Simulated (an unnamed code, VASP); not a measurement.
# Si2Ni: VASP beside the unnamed code, part 2 of 2

Aim: how closely do two programs agree when they are given the same cell, functional and k mesh?  The structure shown is frame 180 of VASP's trajectory.

VASP 6.6.1 and the unnamed code.

So far: Starting point; VASP: dynamics, PBEsol.

## 3. The unnamed code: single point, PBEsol

Level of this step: the unnamed code beside VASP: Kohn-Sham DFT, plane waves, PBEsol (unnamed code).

The unnamed code runs on its default PAW (the set named soft_2) files.

The same cell, functional, mesh and smearing now go to the unnamed code, which takes its cutoff from its data sets.

input.yaml

```yaml
crystal:
  lattice:
    - [0.0, 5.449145, 5.449145]
    - [5.449145, 0.0, 5.449145]
    - [8.173717, 8.173717, 0.0]
  atoms:
    - { symbol: Ni, position: [0.9808869098, 0.942156063, 0.9945028682] }
    - { symbol: Ni, position: [0.0347446251, 0.9834437329, 0.3037481601] }
    - { symbol: Ni, position: [0.040855859, 0.986296107, 0.6344187718] }
    - { symbol: Ni, position: [0.0038993273, 0.5889213812, 0.9622564618] }
    - { symbol: Ni, position: [0.0137520657, 0.4814309401, 0.3254620878] }
    - { symbol: Ni, position: [0.9436530869, 0.5135430421, 0.6647804787] }
    - { symbol: Ni, position: [0.4005960385, 0.04901101, 0.0170978638] }
    - { symbol: Ni, position: [0.5405436082, 0.9684698242, 0.3288247562] }
    - { symbol: Ni, position: [0.4798715211, 0.0160598589, 0.6863065482] }
    - { symbol: Ni, position: [0.510196462, 0.48733104, 0.0281693751] }
    - { symbol: Ni, position: [0.4780583009, 0.4856752757, 0.3629594712] }
    - { symbol: Ni, position: [0.5630716378, 0.5024635975, 0.6840994128] }
    - { symbol: Si, position: [0.3817637446, 0.3474930471, 0.2702126829] }
    - { symbol: Si, position: [0.332395908, 0.3847391655, 0.5997261099] }
    - { symbol: Si, position: [0.3715618689, 0.4037173722, 0.9255637918] }
    - { symbol: Si, position: [0.4137529833, 0.8477162931, 0.2470087966] }
    - { symbol: Si, position: [0.3960511236, 0.8802525901, 0.5893162193] }
    - { symbol: Si, position: [0.3357445067, 0.8798562894, 0.9355725798] }
    - { symbol: Si, position: [0.9041687274, 0.3529461044, 0.2331758611] }
    - { symbol: Si, position: [0.9121359406, 0.3447280261, 0.5654280666] }
    - { symbol: Si, position: [0.8753643003, 0.42759699, 0.9088059937] }
    - { symbol: Si, position: [0.8961771067, 0.8460094198, 0.2422544113] }
    - { symbol: Si, position: [0.866223692, 0.8910573127, 0.575616271] }
    - { symbol: Si, position: [0.776355832, 0.9311746155, 0.9181299646] }
    - { symbol: Si, position: [0.0498342492, 0.1296113335, 0.0591130143] }
    - { symbol: Si, position: [0.172631211, 0.0972236011, 0.3906592925] }
    - { symbol: Si, position: [0.0863636405, 0.1265161782, 0.7494096015] }
    - { symbol: Si, position: [0.1554670503, 0.6097379497, 0.0890236963] }
    - { symbol: Si, position: [0.1119685749, 0.6231118827, 0.4174009205] }
    - { symbol: Si, position: [0.1910569456, 0.6268607277, 0.7300112054] }
    - { symbol: Si, position: [0.6106483678, 0.1218447114, 0.0876470888] }
    - { symbol: Si, position: [0.6389268408, 0.1211861677, 0.4179393537] }
    - { symbol: Si, position: [0.6590406385, 0.1554788871, 0.7296813677] }
    - { symbol: Si, position: [0.6340275401, 0.6050940102, 0.1072012892] }
    - { symbol: Si, position: [0.6415380762, 0.5915335342, 0.4359288436] }
    - { symbol: Si, position: [0.6074248345, 0.644479455, 0.7905827912] }
hamiltonian:
  xc: pbesol
  pseudopotentials: { kind: paw }
kpoints:
  mp_grid: { grid: [2, 2, 2] }
scf:
  occupations: { method: fermi_dirac, width: 0.1723 }
  n_extra_bands: 13
output:
  forces: true
  stress: true
  eigenvalues: true
  write_density: true
  write_potential: true
  elf: true
  volumetric_format: npy
```

On the command line:

```
$ dft run input.yaml --threads 8 --pin off --max-ram 18432MiB --backend cpu --events-out ev --progress --plain --runs-dir out
```

Numbers of over 12 decimals in the logs are rounded to 6 here.

Output:

```text
scf.n_extra_bands = 13 over 156 filled bands (N_el = 312.0): the run solves 169 bands
Engine: dft, aarch64-unknown-linux-gnu
Pseudopotentials: kind: paw
Pseudopotential: Ni, paw, valence charge 18, recommended cutoff 420 eV (normal), Ni.paw
Pseudopotential: Si, paw, valence charge 4, recommended cutoff 420 eV (normal), Si.paw
Functional definition: PBEsol
  exchange = pbesol_x
  correlation = pbesol_c
Crystal: 36 atoms, lattice volume = 485.407 Å³
Basis set: ecut = 420 eV, 9441 PW (Γ), exchange–correlation on 108×108×160 points (8 copies of the dense FFT grid, shifted against one another)
Bands: 169, of which v1, the nominal top of the filled ones, is band 156 counted from 1 (155 counted from 0)
Symmetry: 1 space group operations
Space group: P1 (ITA 1), of the structure as read, at distance tolerance 7.9e-5 Å
k-points: 8
Non-local potential: Ni, projectors of the file, l = 0: 3, l = 1: 2, l = 2: 3, l = 3: 1
Non-local potential: Si, projectors of the file, l = 0: 2, l = 1: 2, l = 2: 2
PAW form: soft (Blöchl's): semilocal exchange-correlation on the pseudo side does not see the compensation charge
PAW frozen core: Ni, regenerated for the run's functional, and the local potential with it (the file was generated under x = pbe(κ = 0.804, μ = 0.219515), c = pbe(β = 0.066725))
PAW frozen core: Si, regenerated for the run's functional, and the local potential with it (the file was generated under x = pbe(κ = 0.804, μ = 0.219515), c = pbe(β = 0.066725))
PAW one-centre angular grid: Ni, 590 points (default); XC on 64 Gauss nodes
PAW one-centre angular grid: Si, 110 points (default); XC on 64 Gauss nodes
Initial density: superposition of atomic densities (neutral atoms: chi_scale 0, normalization atom), corrected by the library's trained network
Initial wavefunctions: pseudopotential atomic-orbital guess
Functional: x = pbesol(κ = 0.804, μ = 0.123457), c = pbesol(β = 0.046)
SCF iter   1: F=—  HF=-84587.079691 eV  |F-HF|=—  |Δ(HF+E_count)|=         —  Δρ=2.01e-2  dr2=1.29e0  ethr=1.77e-3  ⟨swp⟩=5.6  Hψ=5484  notcnv=0
preconditioner: auto → Kerker (q_TF=auto, 2.535 Å⁻¹)  [metal: Δε(μ)=0.024 eV  Ē_g=5.623 eV  σ=0.172 eV  W_gap=0.03  n_scr=136 (ndim 8)  ℏωp=24.8 eV  f_vac=0.000  D(μ)=12.03/eV (n_scr^D=84)]
SCF iter   2: F=—  HF=-84586.933308 eV  |F-HF|=—  |Δ(HF+E_count)|=   1.46e-1  Δρ=2.47e-3  dr2=3.62e-2  ethr=4.14e-4  ⟨swp⟩=2.0  Hψ=2104  notcnv=0
SCF iter   3: F=—  HF=-84586.927505 eV  |F-HF|=—  |Δ(HF+E_count)|=   5.80e-3  Δρ=1.58e-3  dr2=1.87e-2  ethr=1.16e-5  ⟨swp⟩=2.0  Hψ=1730  notcnv=0
SCF iter   4: F=—  HF=-84586.924887 eV  |F-HF|=—  |Δ(HF+E_count)|=   2.62e-3  Δρ=5.91e-4  dr2=2.53e-3  ethr=6.00e-6  ⟨swp⟩=2.0  Hψ=1840  notcnv=0
SCF iter   5: F=—  HF=-84586.924801 eV  |F-HF|=—  |Δ(HF+E_count)|=   8.63e-5  Δρ=4.41e-4  dr2=8.42e-4  ethr=8.10e-7  ⟨swp⟩=2.0  Hψ=1913  notcnv=0
SCF iter   6: F=—  HF=-84586.924721 eV  |F-HF|=—  |Δ(HF+E_count)|=   7.98e-5  Δρ=1.11e-4  dr2=5.96e-5  ethr=2.70e-7  ⟨swp⟩=2.0  Hψ=1936  notcnv=0
SCF iter   7: F=—  HF=-84586.924808 eV  |F-HF|=—  |Δ(HF+E_count)|=   8.70e-5  Δρ=7.96e-5  dr2=2.94e-5  ethr=1.91e-8  ⟨swp⟩=2.1  Hψ=2003  notcnv=0
SCF iter   8: F=—  HF=-84586.924806 eV  |F-HF|=—  |Δ(HF+E_count)|=   1.78e-6  Δρ=4.30e-5  dr2=6.90e-6  ethr=9.44e-9  ⟨swp⟩=2.1  Hψ=1939  notcnv=0
SCF iter   9: F=—  HF=-84586.924806 eV  |F-HF|=—  |Δ(HF+E_count)|=   6.67e-7  Δρ=8.47e-6  dr2=3.92e-7  ethr=2.21e-9  ⟨swp⟩=2.0  Hψ=1848  notcnv=0
SCF iter  10: F=—  HF=-84586.924806 eV  |F-HF|=—  |Δ(HF+E_count)|=   1.70e-8  Δρ=5.71e-6  dr2=1.27e-7  ethr=3.21e-11  ⟨swp⟩=8.6  Hψ=10425  notcnv=0
SCF iter  11: F=-84586.924806 eV  HF=-84586.924806 eV  |F-HF|=2.59e-8  |Δ(HF+E_count)|=   9.07e-9  Δρ=2.66e-6  dr2=2.91e-8  ethr=3.21e-11  ⟨swp⟩=8.0  Hψ=9298  notcnv=0
SCF 1 converged in 11 iterations: F = -84586.924806 eV  dr2 = 2.91e-8
  greatest PAW one-centre occupation: 1.001 electrons in one spin orbital (limit 2), on the Ni atom at site 6 (counted from 0), in its partial waves of l = 1
SCF converged after 11 iterations
Free energy (F): -84586.924806 eV
Harris-Foulkes:  -84586.924806 eV  (|F-HF|=2.59e-8)
Internal energy: -84585.736515 eV  (E = F + TS)
E sigma→0 (E₀):  -84586.330661 eV
Entropy (-TS):   -1.188290 eV (-33.008 meV/atom)
Fermi energy:    12.478715 eV
--- Per-component energies (eV) ---
  E_band       = -4242.524485
  E_kinetic    = 4442.444034
  E_local      = -59673.835594  (includes V_loc(G=0)·N_el)
  E_nonlocal   = 8200.751313
  E_hartree    = 25790.314413
  E_xc         = -2370.875926
  E_vxc        = -2495.492715  (∫ρ·V_xc dr)
  E_paw        = -31085.948810  (= ΣΔE_a)
  E_vpaw       = -6297.045110  (= ΣTr[D̂ρ^β])
  E_aug_tail   = 0.006017  (compensation charges beyond the density's cutoff)
  E_ewald      = -29891.716886
  E_core_change = 3.124922  (= ΣΔE_core)
  E_smearing   = -1.188290  (= −TS)
  E_closure    = 0.000000  (closes the sum)
  Σ components = -84586.924806   (vs F -84586.924806, Δ=0.00e0)
--- Forces (eV/Å), atoms counted from 1 ---
  atom   1  Ni     0.22380133    -0.62629507     0.18438065
  atom   2  Ni     0.38001044    -0.22794623     0.36174358
  atom   3  Ni    -0.09481043    -0.27648942    -0.16320228
  atom   4  Ni     0.80959713     0.36526315    -0.48575378
  atom   5  Ni    -0.39354408     0.36005113    -0.52342149
  atom   6  Ni    -0.41011504     0.48298668     0.25909479
  atom   7  Ni    -0.12363466     0.79046928     0.21883272
  atom   8  Ni     0.88141874     0.24260200    -0.31538847
  atom   9  Ni     0.20993466    -0.07067895     0.52591327
  atom  10  Ni    -0.01311616     0.24209423     0.21104092
  atom  11  Ni    -0.53114016     0.32060679     0.52748393
  atom  12  Ni     0.05129162    -0.68412655     0.30406778
  atom  13  Si     0.02810455     0.07597743     0.32722093
  atom  14  Si     0.58491247     0.33924449    -0.29365662
  atom  15  Si    -0.48814718    -0.16414635    -0.53261637
  atom  16  Si     0.65207733    -0.43433882    -0.37489160
  atom  17  Si    -0.68905550     0.06755876     0.26086713
  atom  18  Si    -0.57744981     0.14581158     0.74539475
  atom  19  Si     0.52025052    -0.20672065     0.26195199
  atom  20  Si     0.29877473    -0.43280344     0.43937504
  atom  21  Si    -0.05792150    -0.10366548     0.31675833
  atom  22  Si     0.20832277    -0.18825087    -0.26485541
  atom  23  Si    -0.40537342     0.13851908    -0.36796819
  atom  24  Si    -0.72248117     0.50487427    -0.46041905
[...]
atom  29  Si    -0.04254841     0.31915765     0.05252397
  atom  30  Si    -0.25327886    -0.28007549    -0.59076663
  atom  31  Si    -0.06180150    -0.10353660     0.07054171
  atom  32  Si    -0.26598237     0.34465208    -0.39562777
  atom  33  Si    -0.53908391    -0.79728009    -1.56036360
  atom  34  Si     0.04898149    -0.23609777     0.56402120
  atom  35  Si     0.06822293    -0.53856993     0.09900078
  atom  36  Si    -0.11961890    -0.93326891     0.50159479
  max |Σ_I F_I| component: 1.04e-5 eV/Å
--- Stress (GPa, compression-positive) ---
       -0.570246      -1.093839       0.395574
       -1.093839      -0.780144       0.258835
        0.395574       0.258834       0.027174
  P = ⅓ Tr σ = -0.4411 GPa (-4.411 kbar)
--- Band table (eV; the first three rows and the last of 8) ---
  k-point 0: bands = [... 152 lower, 12.1752, 12.2307, 12.4308, 12.5065, 12.6832, 12.9106, 13.0389, 13.1104, ... 9 higher]
  k-point 1: bands = [... 152 lower, 11.9631, 12.0562, 12.2460, 12.4477, 12.5988, 12.6939, 12.8206, 12.9510, ... 9 higher]
  k-point 2: bands = [... 152 lower, 11.8007, 12.0777, 12.1619, 12.3827, 12.6490, 12.8966, 12.9235, 13.2198, ... 9 higher]
  k-point 7: bands = [... 152 lower, 11.7247, 11.7806, 12.4973, 12.5516, 12.7126, 12.7615, 13.0816, 13.1422, ... 9 higher]
```

It took 22 s on 8 threads of Arm Neoverse N1, shared host; peak memory 3.3 GiB; 2.7 min of CPU time.

The column dr2 measures how far the density is from self-consistency, as an energy; F and HF (Harris–Foulkes) agree once it is small.

The run ends at a pressure of -0.44 GPa, with forces up to 1.8 eV/Å.

## 4. Side by side

Known differences besides the PAW data sets themselves: the data sets hold 312 valence electrons in the unnamed code (default PAW (the set named soft_2) files) and 216 in VASP; the cutoff is 420 eV in the unnamed code and 230 eV in VASP (PREC = Normal, projectors in real space); the unnamed code makes its cores anew for this functional, VASP keeps those of its PBE data sets; VASP leaves aspherical gradient terms in its spheres out (LASPH is not set), the unnamed code keeps them. Total energies have different zeros and are not compared.

Forces on 10 of the 36 atoms, picked by the larger force of the two programs (eV/Å; atoms numbered as in POSCAR):

```csv
atom,"unnamed code x, y, z","VASP x, y, z"
Ni4,"0.810, 0.365, -0.486","0.772, 0.322, -0.447"
Ni8,"0.881, 0.243, -0.315","0.823, 0.234, -0.297"
Si16,"0.652, -0.434, -0.375","0.641, -0.418, -0.377"
Si18,"-0.577, 0.146, 0.745","-0.561, 0.134, 0.756"
Si24,"-0.722, 0.505, -0.460","-0.730, 0.568, -0.453"
Si25,"0.619, 1.158, 0.755","0.624, 1.170, 0.767"
Si27,"0.237, 0.971, 0.832","0.239, 0.973, 0.804"
Si28,"-0.410, -0.350, -0.947","-0.396, -0.340, -0.942"
Si33,"-0.539, -0.797, -1.560","-0.518, -0.833, -1.542"
Si36,"-0.120, -0.933, 0.502","-0.153, -0.928, 0.490"
```

The forces differ by 21 meV/Å r.m.s., which is 4.5 % of the r.m.s. force of 0.46 eV/Å (both taken over all components).

## 5. Further runs

The difference is large enough to ask for its cause, so further runs change the set-up of one program at a time, as the table lists.

```csv
run,r.m.s. force difference (% of the r.m.s. force)
as above,4.5
"cores kept as stored, as VASP does, whose cores stay as stored",4.5
The unnamed code's larger PAW set (cutoff 1080 eV),4.4
```

Wall times of the further runs, in the table's order: the unnamed code 16 s and the unnamed code 1.9 min, on 8 threads of Arm Neoverse N1, shared host.

## 6. Summary of results

| Item | Value |
| --- | --- |
| r.m.s. force difference (single point, PBEsol) | 4.5 % of the r.m.s. force |

The r.m.s. force difference is 4.5 % of the r.m.s. force (single point, PBEsol), beyond the 3 % picked in this series as the mark of a large difference. For single point, PBEsol: no further run halves the r.m.s. force difference; only the unnamed code's side was varied. 1 further run on this material is not shown. How closely two codes agree says nothing of how well the functional describes the real material.

[Lines on the potential files, build, host, timing and source positions are cut from VASP's logs without a mark.]

[Logs are printed without paths, hosts, clocks, repeated set-up lines and the standing remarks that a program may print on its own settings, such as how far it seeks lower states.]

[Hosts, paths, dates, database ids (printed as entryN), source tags and the programs' standing remarks are cut or masked in the printed files.]
